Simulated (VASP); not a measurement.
# MnRh (Pm-3m) in VASP: a series of runs, part 2 of 2

VASP 6.6.1. Earlier steps stand in the parts before.

**4. Single point, PBEsol, collinear spin, ferromagnetic start (12.50 Å³/atom)**

Input file INCAR:

```
ALGO = Normal
EDIFF = 1E-6
ENCUT = 520
GGA = PS
ISIF = 2
ISMEAR = 0
ISPIN = 2
LASPH = True
LCHARG = True
LELF = True
LMAXMIX = 4
LORBIT = 11
LREAL = False
LVHAR = True
LWAVE = False
MAGMOM = 3.15 0.9
NBANDS = 25
NELM = 150
NUPDOWN = 4.05
PREC = Accurate
SIGMA = 0.15
```

Input file KPOINTS:

```
k-points
0
Gamma
  16 16 16
```

Input file POSCAR:

```
MnRh
1.0
    2.9239397623      0.0000000000      0.0000000000
    0.0000000000      2.9239397623      0.0000000000
    0.0000000000      0.0000000000      2.9239397623
Mn Rh
1 1
Direct
    0.0000000000      0.0000000000      0.0000000000
    0.5000000000      0.5000000000      0.5000000000
```

Potentials or basis: VASP PAW PBE potentials, release 64 (Mn_pv, Rh_pv).

Run with:

```bash
$ cat potpaw_PBE.64/Mn_pv/POTCAR potpaw_PBE.64/Rh_pv/POTCAR > POTCAR
$ mpirun -np 1 vasp_std > vasp.out
```

OUTCAR:

```text
EDIFF = 1E-6
   ENCUT = 520
   GGA = PS
   ISIF = 2
   ISMEAR = 0
   ISPIN = 2
   LASPH = True
   LORBIT = 11
   LREAL = False
   NELM = 150
   NUPDOWN = 4.05
   PREC = Accurate

 ion  position               nearest neighbor table
   1  0.000  0.000  0.000-   2 2.53   2 2.53   2 2.53   2 2.53   2 2.53   2 2.53   2 2.53   2 2.53

   2  0.500  0.500  0.500-   1 2.53   1 2.53   1 2.53   1 2.53   1 2.53   1 2.53   1 2.53   1 2.53

  LATTYP: Found a simple cubic cell.
 ALAT       =     2.9239397623

  Lattice vectors:

 A1 = (   2.9239397623,   0.0000000000,   0.0000000000)
 A2 = (   0.0000000000,   2.9239397623,   0.0000000000)
 A3 = (   0.0000000000,   0.0000000000,   2.9239397623)

Analysis of symmetry for initial positions (statically):
=====================================================================
 Subroutine PRICEL returns:
 Original cell was already a primitive cell.

 Routine SETGRP: Setting up the symmetry group for a
 simple cubic supercell.

 Subroutine GETGRP returns: Found 48 space group operations
 (whereof 48 operations were pure point group operations)
 out of a pool of 48 trial point group operations.

The static configuration has the point symmetry O_h .

Analysis of symmetry for dynamics (positions and initial velocities):
=====================================================================
 Subroutine PRICEL returns:
 Original cell was already a primitive cell.

 Routine SETGRP: Setting up the symmetry group for a
 simple cubic supercell.

 Subroutine GETGRP returns: Found 48 space group operations
 (whereof 48 operations were pure point group operations)
 out of a pool of 48 trial point group operations.

The dynamic configuration has the point symmetry O_h .

Analysis of structural, dynamic, and magnetic symmetry:
=====================================================================
 Subroutine PRICEL returns:
 Original cell was already a primitive cell.

 Routine SETGRP: Setting up the symmetry group for a
 simple cubic supercell.

 Subroutine GETGRP returns: Found 48 space group operations
 (whereof 48 operations were pure point group operations)
 out of a pool of 48 trial point group operations.

The overall configuration has the point symmetry O_h .

 Subroutine INISYM returns: Found 48 space group operations
 (whereof 48 operations are pure point group operations),
 and found     1 'primitive' translations

----------------------------------------------------------------------------------------

                                     Primitive cell

  volume of cell :      24.9980

  direct lattice vectors                    reciprocal lattice vectors
     2.923939762  0.000000000  0.000000000     0.342004310  0.000000000  0.000000000
     0.000000000  2.923939762  0.000000000     0.000000000  0.342004310  0.000000000
     0.000000000  0.000000000  2.923939762     0.000000000  0.000000000  0.342004310

  length of vectors
     2.923939762  2.923939762  2.923939762     0.342004310  0.342004310  0.342004310

  position of ions in fractional coordinates (direct lattice)
     0.000000000  0.000000000  0.000000000
     0.500000000  0.500000000  0.500000000

[... 67 lines left out ...]
   PREC   = accura    normal or accurate (medium, high low for compatibility)
   ISTART =      0    job   : 0-new  1-cont  2-samecut
   ICHARG =      2    charge: 1-file 2-atom 10-const
   ISPIN  =      2    spin polarized calculation?
   LNONCOLLINEAR =      F non collinear calculations
   LSORBIT =      F    spin-orbit coupling
   LASPH  =      T    aspherical Exc in radial PAW
   ENCUT  =  520.0 eV  38.22 Ry    6.18 a.u.   5.44  5.44  5.44*2*pi/ulx,y,z
   NELM   =    150;   NELMIN=  2; NELMDL= -5     # of ELM steps
   EDIFF  = 0.1E-05   stopping-criterion for ELM
   LREAL  =      F    real-space projection
   EDIFFG = 0.1E-04   stopping-criterion for IOM
   NSW    =      0    number of steps for IOM
   IBRION =     -1    ionic relax: 0-MD 1-quasi-New 2-CG
   NFREE  =      0    steps in history (QN), initial steepest desc. (CG)
   ISIF   =      2    stress and relaxation
   ISYM   =      2    0-nonsym 1-usesym 2-fastsym
   POTIM  = 0.5000    time-step for ionic-motion
   TEBEG  =    0.0;   TEEND  =   0.0 temperature during run
   PSTRESS=    0.0 pullay stress
   NELECT =      28.0000    total number of electrons
   NUPDOWN=       4.0500    fix difference up-down
   EMIN   =  10.00;   EMAX   =-10.00  energy-range for DOS
   EFERMI =   0.00;   METHOD = LEGACY
   ISMEAR =     0;   SIGMA  =   0.15  broadening in eV -4-tet -1-fermi 0-gaus
   EFERMI_NEDOS =   21; number of points for ismear=-14 and -15
   IALGO  =     38    algorithm
   IMIX   =      4    mixing-type and parameters
     AMIX     =   0.40;   BMIX     =  1.00
     AMIX_MAG =   1.60;   BMIX_MAG =  1.00
  volume/ion in A,a.u.               =      12.50        84.35
  Fermi-wavevector in a.u.,A,eV,Ry     =   1.700170  3.212856 39.328715  2.890579
  Thomas-Fermi vector in A             =   2.780354
   LORBIT       =     11    0 simple, 1 ext, 2 COOP (PROOUT), +10 PAW based schemes
   GGA     = PS    functional components
   LHFCALC =     F    Hartree Fock is set to
   AEXX    =    0.0000 exact exchange contribution
   IVDW    =     0    specifies the selected vdW correction
   LEPSILON=     F    determine dielectric tensor
   LRPA    =     F    only Hartree local field effects (RPA)
 spin polarized calculation
 Gauss-broadening in eV      SIGMA  =   0.15
  energy-cutoff  :      520.00
  volume of cell :       25.00
 maximum number of plane-waves:       695
 NGX is ok and might be reduce to    24
   NGX = 11   NGY = 11   NGZ = 11

 number of electron      27.9999995 magnetization       4.0499996

 Free energy of the ion-electron system (eV)
  ---------------------------------------------------
  ext. energy  EPLUGINS =         0.00000000
  ---------------------------------------------------
  free energy    TOTEN  =       -17.91718119 eV

  energy without entropy =      -17.90193853  energy(sigma->0) =      -17.90955986

 E-fermi :  11.0678     XC(G=0): -14.0132

 val. band max:       11.3096019265   @ k =   0.3750   0.2500   0.1250
 cond. band min:      11.1739543097   @ k =   0.3750   0.0625   0.0000
 fundamental gap:     -0.1356476168
 Fermi energy:        11.3109951699

 spin component 1

 k-point     1 :       0.0000    0.0000    0.0000
  band No.  band energies     occupation
      1     -38.2725      1.00000
      2     -38.2725      1.00000
      3     -38.2725      1.00000
      4     -35.4490      1.00000
      5     -35.4490      1.00000
      6     -35.4490      1.00000
[... 661 lines left out ...]
     24      30.3099      0.00000
     25      31.5388      0.00000

 [... further k-points ...]

 spin component 2

 k-point     1 :       0.0000    0.0000    0.0000
  band No.  band energies     occupation
      1     -35.1083      1.00000
      2     -35.1083      1.00000
      3     -35.1083      1.00000
      4     -34.5483      1.00000
      5     -34.5483      1.00000
      6     -34.5483      1.00000
[... 661 lines left out ...]
     24      30.7866      0.00000
     25      32.3426      0.00000

 [... further k-points ...]

------------------------ aborting loop because EDIFF is reached ----------------------------------------

  FORCE on cell =-STRESS in cart. coord.  units (eV):
  Direction    XX          YY          ZZ          XY          YZ          ZX
  --------------------------------------------------------------------------------------
  -------------------------------------------------------------------------------------
  Total        2.5823580      2.5823580      2.5823580      0.0000000      0.0000000      0.0000000
  in kB      165.5090598    165.5090598    165.5090598      0.0000000      0.0000000      0.0000000
  external PRESSURE =     165.5090598 kB  Pullay stress =       0.0000000 kB

 VOLUME and BASIS-vectors are now :
 -----------------------------------------------------------------------------
  energy-cutoff  :      520.00
  volume of cell :       25.00
      direct lattice vectors                 reciprocal lattice vectors
     2.923939762  0.000000000  0.000000000     0.342004310  0.000000000  0.000000000
     0.000000000  2.923939762  0.000000000     0.000000000  0.342004310  0.000000000
     0.000000000  0.000000000  2.923939762     0.000000000  0.000000000  0.342004310

 POSITION                                       TOTAL-FORCE (eV/Angst)
 -----------------------------------------------------------------------------------
      0.00000      0.00000      0.00000         0.000000      0.000000      0.000000
      1.46197      1.46197      1.46197         0.000000      0.000000      0.000000
 -----------------------------------------------------------------------------------
    total drift:                                0.000000      0.000000     -0.000000

  FREE ENERGIE OF THE ION-ELECTRON SYSTEM (eV)
  ---------------------------------------------------
  free  energy   TOTEN  =       -17.9171811854 eV

  energy  without entropy=      -17.9019385280  energy(sigma->0) =      -17.90955986

 total charge

# of ion       s       p       d       tot
------------------------------------------
    1        0.387   6.348   5.023  11.757
    2        0.434   6.332   7.206  13.971
--------------------------------------------------
tot          0.820  12.680  12.229  25.729

 magnetization (x)

# of ion       s       p       d       tot
------------------------------------------
    1        0.016   0.019   3.280   3.315
    2       -0.013  -0.005   0.645   0.627
--------------------------------------------------
tot          0.003   0.014   3.925   3.943
```

stdout:

```text
POSCAR found type information on POSCAR MnRh
 POSCAR found :  2 types and       2 ions
 scaLAPACK will be used
 -----------------------------------------------------------------------------
|                                                                             |
|                                                                             |
|     You enforced a specific xc type in the INCAR file but a different       |
|     I HOPE YOU KNOW WHAT YOU ARE DOING!                                     |
|                                                                             |
 -----------------------------------------------------------------------------

 LDA part: xc-table for (Slater+PW92), standard interpolation
 POSCAR, INCAR and KPOINTS ok, starting setup
 FFT: planning ... GRIDC
 FFT: planning ... GRID_SOFT
 FFT: planning ... GRID
 WAVECAR not read
 entering main loop
```

It took 2 min on 1 thread of Intel Xeon 8481C, shared host; peak memory 0.27 GiB.

Results:

* Free energy: -17.9172 eV
* Pressure: 16.6 GPa
* Net moment: 4.05 μB per cell
* Site moments: Mn +3.31; Rh +0.63 μB
* Valence electrons inside the program's atomic spheres: Mn 11.76; Rh 13.97

Caveat: the cell stands under pressure; the PAW data sets were made with another functional, which shifts forces and pressure a little; the total moment is fixed, so each spin has its own Fermi level and the state may be an excited one.

**5. The runs side by side**

| fixed moment (μB) | pressure (GPa) | moment (μB) |
| --- | --- | --- |
| 0.45 | -4.0 | 0.45 |
| 3.15 | 9.3 | 3.15 |
| 4.05 | 16.6 | 4.05 |

Alike in all rows: task single point; level PBEsol; potentials or basis VASP PAW PBE potentials, release 64 (Mn_pv, Rh_pv); spin collinear, ferromagnetic start; cell as given; k mesh 16 × 16 × 16; cutoff (eV) 520; smearing gaussian 0.15 eV.

Caveats: the PAW data sets were made with another functional, which shifts forces and pressure a little; the total moment is fixed, so each spin has its own Fermi level and the state may be an excited one; the cell stands under pressure (at least some runs); the cell stands under tension (at least some runs).

Absolute energies hang on the potentials; compare differences alone.
